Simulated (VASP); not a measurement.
# ZrO2: structure and properties in VASP, part 2 of 7

Aim: relax ZrO2, then compute properties on the relaxed cell. The start is a cell from a database of measured crystal structures.

VASP 6.6.1, plane waves and PAW; the level of theory is named at each step.

So far: Set-up; Relaxing cell and atoms (rev-vdW-DF2).

## (2) Relaxing cell and atoms (rev-vdW-DF2) (continued)

Level of this step: rev-vdW-DF2; plane waves and PAW (Zr_sv, O) (VASP).

Relaxation path (22 of 31):

| step | energy less that of the first step (eV) | largest force (eV/Å) | pressure (GPa) | volume (Å³) |
| --- | --- | --- | --- | --- |
| 1 | 0.0000 | 0.2945 | 2.87 | 140.62 |
| 2 | 0.0264 | 0.4580 | -4.51 | 144.93 |
| 4 | -0.0221 | 0.0745 | -0.14 | 142.29 |
| 5 | -0.0235 | 0.0717 | -0.13 | 142.30 |
| 7 | -0.0240 | 0.0270 | 0.08 | 142.15 |
| 8 | -0.0242 | 0.0173 | -0.04 | 142.23 |
| 10 | -0.0243 | 0.0196 | 0.05 | 142.17 |
| 11 | -0.0243 | 0.0258 | 0.08 | 142.14 |
| 12 | -0.0244 | 0.0205 | 0.07 | 142.15 |
| 14 | -0.0244 | 0.0479 | -0.11 | 142.19 |
| 15 | -0.0246 | 0.0249 | -0.02 | 142.17 |
| 17 | -0.0249 | 0.0233 | -0.04 | 142.15 |
| 18 | -0.0252 | 0.0224 | -0.08 | 142.12 |
| 20 | -0.0252 | 0.0298 | -0.12 | 142.10 |
| 21 | -0.0253 | 0.0260 | -0.08 | 142.07 |
| 22 | -0.0256 | 0.0224 | -0.02 | 141.99 |
| 24 | -0.0256 | 0.0600 | 0.32 | 141.50 |
| 25 | -0.0259 | 0.0273 | 0.17 | 141.73 |
| 27 | -0.0263 | 0.0255 | -0.13 | 141.84 |
| 28 | -0.0264 | 0.0172 | -0.02 | 141.76 |
| 30 | -0.0264 | 0.0149 | 0.03 | 141.73 |
| 31 | -0.0265 | 0.0091 | 0.02 | 141.73 |

| cell as run | before | after | change |
| --- | --- | --- | --- |
| a (Å) | 5.146 | 5.148 | +0.0 % |
| b (Å) | 5.208 | 5.248 | +0.8 % |
| c (Å) | 5.315 | 5.315 | -0.0 % |
| volume (Å³/atom) | 11.72 | 11.81 | +0.8 % |

The atoms that moved most (Å, as changes of fractional coordinates times the final cell):

| atom | dx | dy | dz | length |
| --- | --- | --- | --- | --- |
| O6 | -0.023 | 0.051 | 0.039 | 0.068 |
| O7 | -0.023 | -0.051 | 0.039 | 0.068 |
| O5 | 0.023 | 0.051 | -0.039 | 0.068 |
| O8 | 0.023 | -0.051 | -0.039 | 0.068 |
| Zr2 | -0.007 | 0.013 | -0.007 | 0.016 |
| Zr1 | 0.007 | 0.013 | 0.007 | 0.016 |
| Zr3 | -0.007 | -0.013 | -0.007 | 0.016 |
| Zr4 | 0.007 | -0.013 | 0.007 | 0.016 |

The relaxed structure:

```cif
data_structure
_symmetry_space_group_name_H-M 'P 1'
_symmetry_Int_Tables_number 1
_cell_length_a 5.1476
_cell_length_b 5.2482
_cell_length_c 5.3153
_cell_angle_alpha 90.000
_cell_angle_beta 99.251
_cell_angle_gamma 90.000
_cell_volume 141.73
loop_
_atom_site_label
_atom_site_type_symbol
_atom_site_fract_x
_atom_site_fract_y
_atom_site_fract_z
_atom_site_occupancy
Zr1 Zr 0.27694 0.04197 0.20967 1
Zr2 Zr 0.72306 0.54197 0.29033 1
Zr3 Zr 0.72306 0.95803 0.79033 1
Zr4 Zr 0.27694 0.45803 0.70967 1
O5 O 0.07326 0.34135 0.33724 1
O6 O 0.92674 0.84135 0.16276 1
O7 O 0.92674 0.65865 0.66276 1
O8 O 0.07326 0.15865 0.83724 1
O9 O 0.44732 0.75826 0.48011 1
O10 O 0.55268 0.25826 0.01989 1
O11 O 0.55268 0.24174 0.51989 1
O12 O 0.44732 0.74174 0.98011 1
```

This step gave:

* electrons: 96
* bands: 60
* irreducible k-points: 39
* symmetry operations: 4
* free energy (TOTEN): -96.3552 eV
* Fermi energy: 5.900 eV
* pressure: 0.01781 GPa
* metallic: no
* valence top at k: 0, 0, 0
* conduction bottom at k: 0.4, 0, 0.2
* least direct gap at k: 0.4, 0, 0.2
* SCF cycles over all ionic steps: 199
* gap on the k-mesh: 3.631 eV
* least direct gap on the k-mesh: 3.675 eV

It ends with a largest force of 0.009 eV/Å and a pressure of 0.02 GPa. The volume lies +0.8 % from that of the database's start.

## (3) Single point with fields (rev-vdW-DF2)

A single point on the relaxed cell gives a clean self-consistent state, with density, ELF and potential written out.

The input, INCAR:

```
SYSTEM = ZrO2
PREC = Accurate
ENCUT = 520
EDIFF = 1E-06
NELM = 100
ISMEAR = 0
SIGMA = 0.05
LREAL = .FALSE.
ALGO = Normal
GGA = MK
AGGAC = 0
LUSE_VDW = .TRUE.
PARAM1 = 0.1234
PARAM2 = 0.711357
ZAB_VDW = -1.8867
LASPH = .TRUE.
NBANDS = 60
LORBIT = 11
LWAVE = .FALSE.
LCHARG = .TRUE.
ISIF = 2
LELF = .TRUE.
LVHAR = .TRUE.
```

The input, POSCAR:

```
ZrO2
1.0
    5.1476340698      0.0000000000      0.0000288461
    0.0000000000      5.2481547154      0.0000000000
   -0.8545391911      0.0000000000      5.2461993768
Zr O
4 8
Direct
    0.2769356940      0.0419720662      0.2096683446
    0.7230643060      0.5419720662      0.2903316554
    0.7230643060      0.9580279338      0.7903316554
    0.2769356940      0.4580279338      0.7096683446
    0.0732571363      0.3413453752      0.3372350184
    0.9267428637      0.8413453752      0.1627649816
    0.9267428637      0.6586546248      0.6627649816
    0.0732571363      0.1586546248      0.8372350184
    0.4473210472      0.7582589404      0.4801142094
    0.5526789528      0.2582589404      0.0198857906
    0.5526789528      0.2417410596      0.5198857906
    0.4473210472      0.7417410596      0.9801142094
```

The input, KPOINTS:

```
Automatic mesh
0
Gamma
5 5 5
0 0 0
```

Potentials, in the order of the species: Zr_sv and O (PBE family, release 64).

The run is started by

```console
mpirun -np 8 vasp_std
```

The program printed:

```text
[banner, memory and clock lines left out]
running    8 mpi-ranks, on    1 nodes
 distrk:  each k-point on    8 cores,    1 groups
 distr:  one band on    1 cores,    8 groups

 POSCAR found type information on POSCAR ZrO
 POSCAR found :  2 types and      12 ions
 [... a notice as in an earlier step ...]

 [... a notice as in an earlier step ...]

 [... a notice as in an earlier step ...]

 LDA part: xc-table for (Slater+PW92), standard interpolation
|                                                                             |
|           W    W    AA    RRRRR   N    N  II  N    N   GGGG   !!!           |
|           W    W   A  A   R    R  NN   N  II  NN   N  G    G  !!!           |
|           W    W  A    A  R    R  N N  N  II  N N  N  G       !!!           |
|           W WW W  AAAAAA  RRRRR   N  N N  II  N  N N  G  GGG   !            |
|           WW  WW  A    A  R   R   N   NN  II  N   NN  G    G                |
|           W    W  A    A  R    R  N    N  II  N    N   GGGG   !!!           |
|                                                                             |
|     The number of bands has been changed from the values supplied in        |
|     The orbitals not found in the WAVECAR file will be initialized with     |
|     random numbers, which is usually adequate. For correlated               |
|     calculations, however, you should redo the groundstate calculation.     |
|     I found NBANDS = 60. Now, NBANDS = 64.                                  |
|                                                                             |

 POSCAR, INCAR and KPOINTS ok, starting setup
 FFT: planning ... GRIDC
 FFT: planning ... GRID_SOFT
 FFT: planning ... GRID
 WAVECAR not read
 entering main loop
       N       E                     dE             d eps       ncg     rms          rms(c)
DAV:   1     0.935671001943E+03    0.93567E+03   -0.53428E+04  4992   0.153E+03
DAV:   2    -0.413953110233E+02   -0.97707E+03   -0.93385E+03  5952   0.436E+02
DAV:   3    -0.115094067593E+03   -0.73699E+02   -0.73222E+02  6688   0.113E+02
DAV:   4    -0.120350968618E+03   -0.52569E+01   -0.52495E+01  7952   0.235E+01
DAV:   5    -0.120609830441E+03   -0.25886E+00   -0.25884E+00  6256   0.391E+00    0.515E+01
DAV:   6    -0.964674878501E+02    0.24142E+02   -0.11214E+02  6448   0.471E+01    0.202E+01
DAV:   7    -0.964554721228E+02    0.12016E-01   -0.80906E+00  6800   0.111E+01    0.137E+01
DAV:   8    -0.963840615790E+02    0.71411E-01   -0.12231E+00  5800   0.545E+00    0.304E+00
DAV:   9    -0.963545500225E+02    0.29512E-01   -0.27278E-01  6208   0.210E+00    0.996E-01
DAV:  10    -0.963568313263E+02   -0.22813E-02   -0.30497E-02  6008   0.986E-01    0.717E-01
DAV:  11    -0.963569870317E+02   -0.15571E-03   -0.39050E-03  6136   0.318E-01    0.508E-02
DAV:  12    -0.963570073273E+02   -0.20296E-04   -0.48907E-04  6472   0.107E-01    0.947E-02
DAV:  13    -0.963569880173E+02    0.19310E-04   -0.14163E-04  6016   0.653E-02    0.246E-02
DAV:  14    -0.963569870838E+02    0.93345E-06   -0.20287E-05  6528   0.229E-02    0.704E-03
DAV:  15    -0.963569873318E+02   -0.24796E-06   -0.12189E-06  3856   0.613E-03
   1 F= -.96356987E+02 E0= -.96356987E+02  d E =-.130708E-19
```

Run time: 31 s. Hardware: 8 MPI ranks of AMD EPYC 9R45, shared host; peak memory 2 GiB.

From OUTCAR (step 3):

```text
  LATTYP: Found a simple monoclinic cell.
 ALAT       =     5.1476340699
 B/A-ratio  =     1.0195275430
 C/A-ratio  =     1.0325793316
 COS(beta)  =    -0.1607629436

 Found     39 irreducible k-points:

   k-points           NKPTS =     39   k-points in BZ     NKDIM =     39   number of bands    NBANDS=     64

   ENCUT  =  520.0 eV  38.22 Ry    6.18 a.u.   9.57  9.76  9.88*2*pi/ulx,y,z

   NELECT =      96.0000    total number of electrons

 E-fermi :   5.9654

 k-point     1 :       0.0000    0.0000    0.0000
  band No.  band energies     occupation
    ...
     44       4.8439      2.00000
     45       5.0089      2.00000
     46       5.2100      2.00000
     47       5.4799      2.00000
     48       5.6597      2.00000
     49       9.5752      0.00000
     50      10.0550      0.00000
     51      10.3068      0.00000
     52      10.5435      0.00000
     53      10.5917      0.00000
    ...

 k-point     2 :       0.2000    0.0000    0.0000
  band No.  band energies     occupation
    ...
     44       4.8667      2.00000
     45       4.9805      2.00000
     46       5.1604      2.00000
     47       5.1957      2.00000
     48       5.6336      2.00000
     49       9.7440      0.00000
     50       9.7629      0.00000
     51      10.1769      0.00000
     52      10.4663      0.00000
     53      10.8552      0.00000
    ...

Total vdW correction in eV:     14.8981468

  Total        0.0260149     -0.0007714      0.0385355      0.0000000      0.0000000     -0.0025727
  in kB        0.2940853     -0.0087208      0.4356241      0.0000000      0.0000000     -0.0290835
  external PRESSURE =       0.2403296 kB  Pullay stress =       0.0000000 kB

 POSITION                                       TOTAL-FORCE (eV/Angst)
 -----------------------------------------------------------------------------------
      1.24639      0.22028      1.09997         0.003415      0.001156     -0.000769
      3.47397      2.84435      1.52316        -0.003415      0.001156      0.000769
      3.04670      5.02788      4.14626        -0.003415     -0.001156      0.000769
      0.81912      2.40380      3.72307         0.003415     -0.001156     -0.000769
      0.08892      1.79143      1.76920        -0.002645     -0.002499     -0.004380
      4.63144      4.41551      0.85392         0.002645     -0.002499      0.004380
      4.20417      3.45672      3.47702         0.002645      0.002499      0.004380
     -0.33835      0.83264      4.39230        -0.002645      0.002499     -0.004380
      1.89237      3.97946      2.51879         0.006369      0.001129      0.006493
      2.82800      1.35538      0.10434        -0.006369      0.001129     -0.006493
      2.40073      1.26869      2.72744        -0.006369     -0.001129     -0.006493
      1.46510      3.89277      5.14189         0.006369     -0.001129      0.006493
 -----------------------------------------------------------------------------------
    total drift:                               -0.000000      0.000000      0.000000

  FREE ENERGIE OF THE ION-ELECTRON SYSTEM (eV)
  ---------------------------------------------------
  free  energy   TOTEN  =       -96.3569873318 eV

  energy  without entropy=      -96.3569873318  energy(sigma->0) =      -96.35698733

Total vdW correction in eV:     14.8981681

 total charge
# of ion       s       p       d       tot
------------------------------------------
    1        2.179   6.056   1.382   9.617
    2        2.179   6.056   1.382   9.617
    3        2.179   6.056   1.382   9.617
    4        2.179   6.056   1.382   9.617
    5        1.560   3.522   0.000   5.082
    6        1.560   3.522   0.000   5.082
    7        1.560   3.522   0.000   5.082
    8        1.560   3.522   0.000   5.082
    9        1.554   3.522   0.000   5.076
   10        1.554   3.522   0.000   5.076
   11        1.554   3.522   0.000   5.076
   12        1.554   3.522   0.000   5.076
--------------------------------------------------
tot         21.174  52.400   5.529  79.103

[... 4 parts as in an earlier step ...]

[... 7 further parts left out ...]
```

This step gave:

| Property | Result |
| --- | --- |
| SCF cycles | 15 |
| bands | 64 |
| free energy (TOTEN) | -96.3570 eV |
| Fermi energy | 5.965 eV |
| pressure | 0.02403 GPa |

Valence electrons inside each PAW sphere by angular momentum. Sphere charges, by row:

```
atom  s (e)  p (e)  d (e)  tot (e)
 Zr1  2.179  6.056  1.382    9.617
 Zr2  2.179  6.056  1.382    9.617
 Zr3  2.179  6.056  1.382    9.617
 Zr4  2.179  6.056  1.382    9.617
  O5   1.56  3.522      0    5.082
  O6   1.56  3.522      0    5.082
  O7   1.56  3.522      0    5.082
  O8   1.56  3.522      0    5.082
  O9  1.554  3.522      0    5.076
 O10  1.554  3.522      0    5.076
 O11  1.554  3.522      0    5.076
 O12  1.554  3.522      0    5.076
```

Valence density in the ac plane at fractional y = 0.242, with atoms of O within 0.2 Å of it. It is the smooth field of the valence electrons, not physical close to the nuclei.

Ten even steps from '0' (0.1 e/Å³) to '9' (6.5 e/Å³), each cell a mean:
```
11100026410000
34200001100000
34200000000001
11100000000000
00000001100000
00000015620000
00000039930000
01000026510000
23100001100000
23100000000000
11000000000000
00000001100000
00000015620000
00000039930000
```
Columns run along a (5.1 Å), rows up along c (5.3 Å). Atoms in or near the plane, at fractional coordinates: O at (0.55, 0.02), O at (0.55, 0.52).

ELF in the ac plane at fractional y = 0.242, with atoms of O within 0.2 Å of it. It is the smooth field of the valence electrons, not physical close to the nuclei.

Ten even steps from '_' (0.03) to '@' (0.82), each cell a mean:
```
@@@@%%==..++@@@@@@@@++__..**
@@@@@@++..::##@@%%++..__--%%
@@@@@@==____..::..______==@@
@@@@++::..____::--::____--##
++==..____..++%%@@%%==____--
__________==@@@@%%@@##..____
--==--....**@@**##@@##::__..
%%@@%%==..++@@@@@@@@++__..++
@@@@@@==__::##%%%%++..__--%%
@@@@%%--..__..::::______==%%
@@%%==::..____::--::____::##
==--........==%%@@%%==____--
__________--@@@@@@@@##..____
--====....**@@****@@##..__..
```
Columns run along a (5.1 Å), rows up along c (5.3 Å). Atoms in or near the plane, at fractional coordinates: O at (0.55, 0.02), O at (0.55, 0.52).

Electrostatic potential energy in the ac plane at fractional y = 0.242, with atoms of O within 0.2 Å of it. With pseudopotentials it is smooth inside the atoms' cores, unlike the true potential.

Ten even steps from '0' (-48 eV) to '9' (5 eV), each cell a mean:
```
98899961389999
53689998899999
43688899999999
87877889999999
99887888899999
99988872169999
99999940059999
98999961279999
75788888899999
65787889999999
88876789999999
99877888899999
99888872169999
99999940059999
```
Columns run along a (5.1 Å; values clipped at the 3rd and 97th percentile), rows up along c (5.3 Å). Atoms in or near the plane, at fractional coordinates: O at (0.55, 0.02), O at (0.55, 0.52).

In this run the pressure is 0.02 GPa, small enough to go on.

(Part 2 of 7 ends here.)

[Lines on the potential files, build, host, timing and source positions are cut from VASP's logs without a mark.]

[Logs are printed without paths, hosts, clocks, repeated set-up lines and the standing remarks that a program may print on its own settings, such as how far it seeks lower states.]

[Hosts, paths, dates, database ids (printed as entryN), source tags and the programs' standing remarks are cut or masked in the printed files.]

[A measured line is paired with the nearest computed mode of its activity, which favours agreement.]

[In band tables of VASP the shares of atoms and orbitals are scaled to a sum of 1 inside the atoms' spheres.]
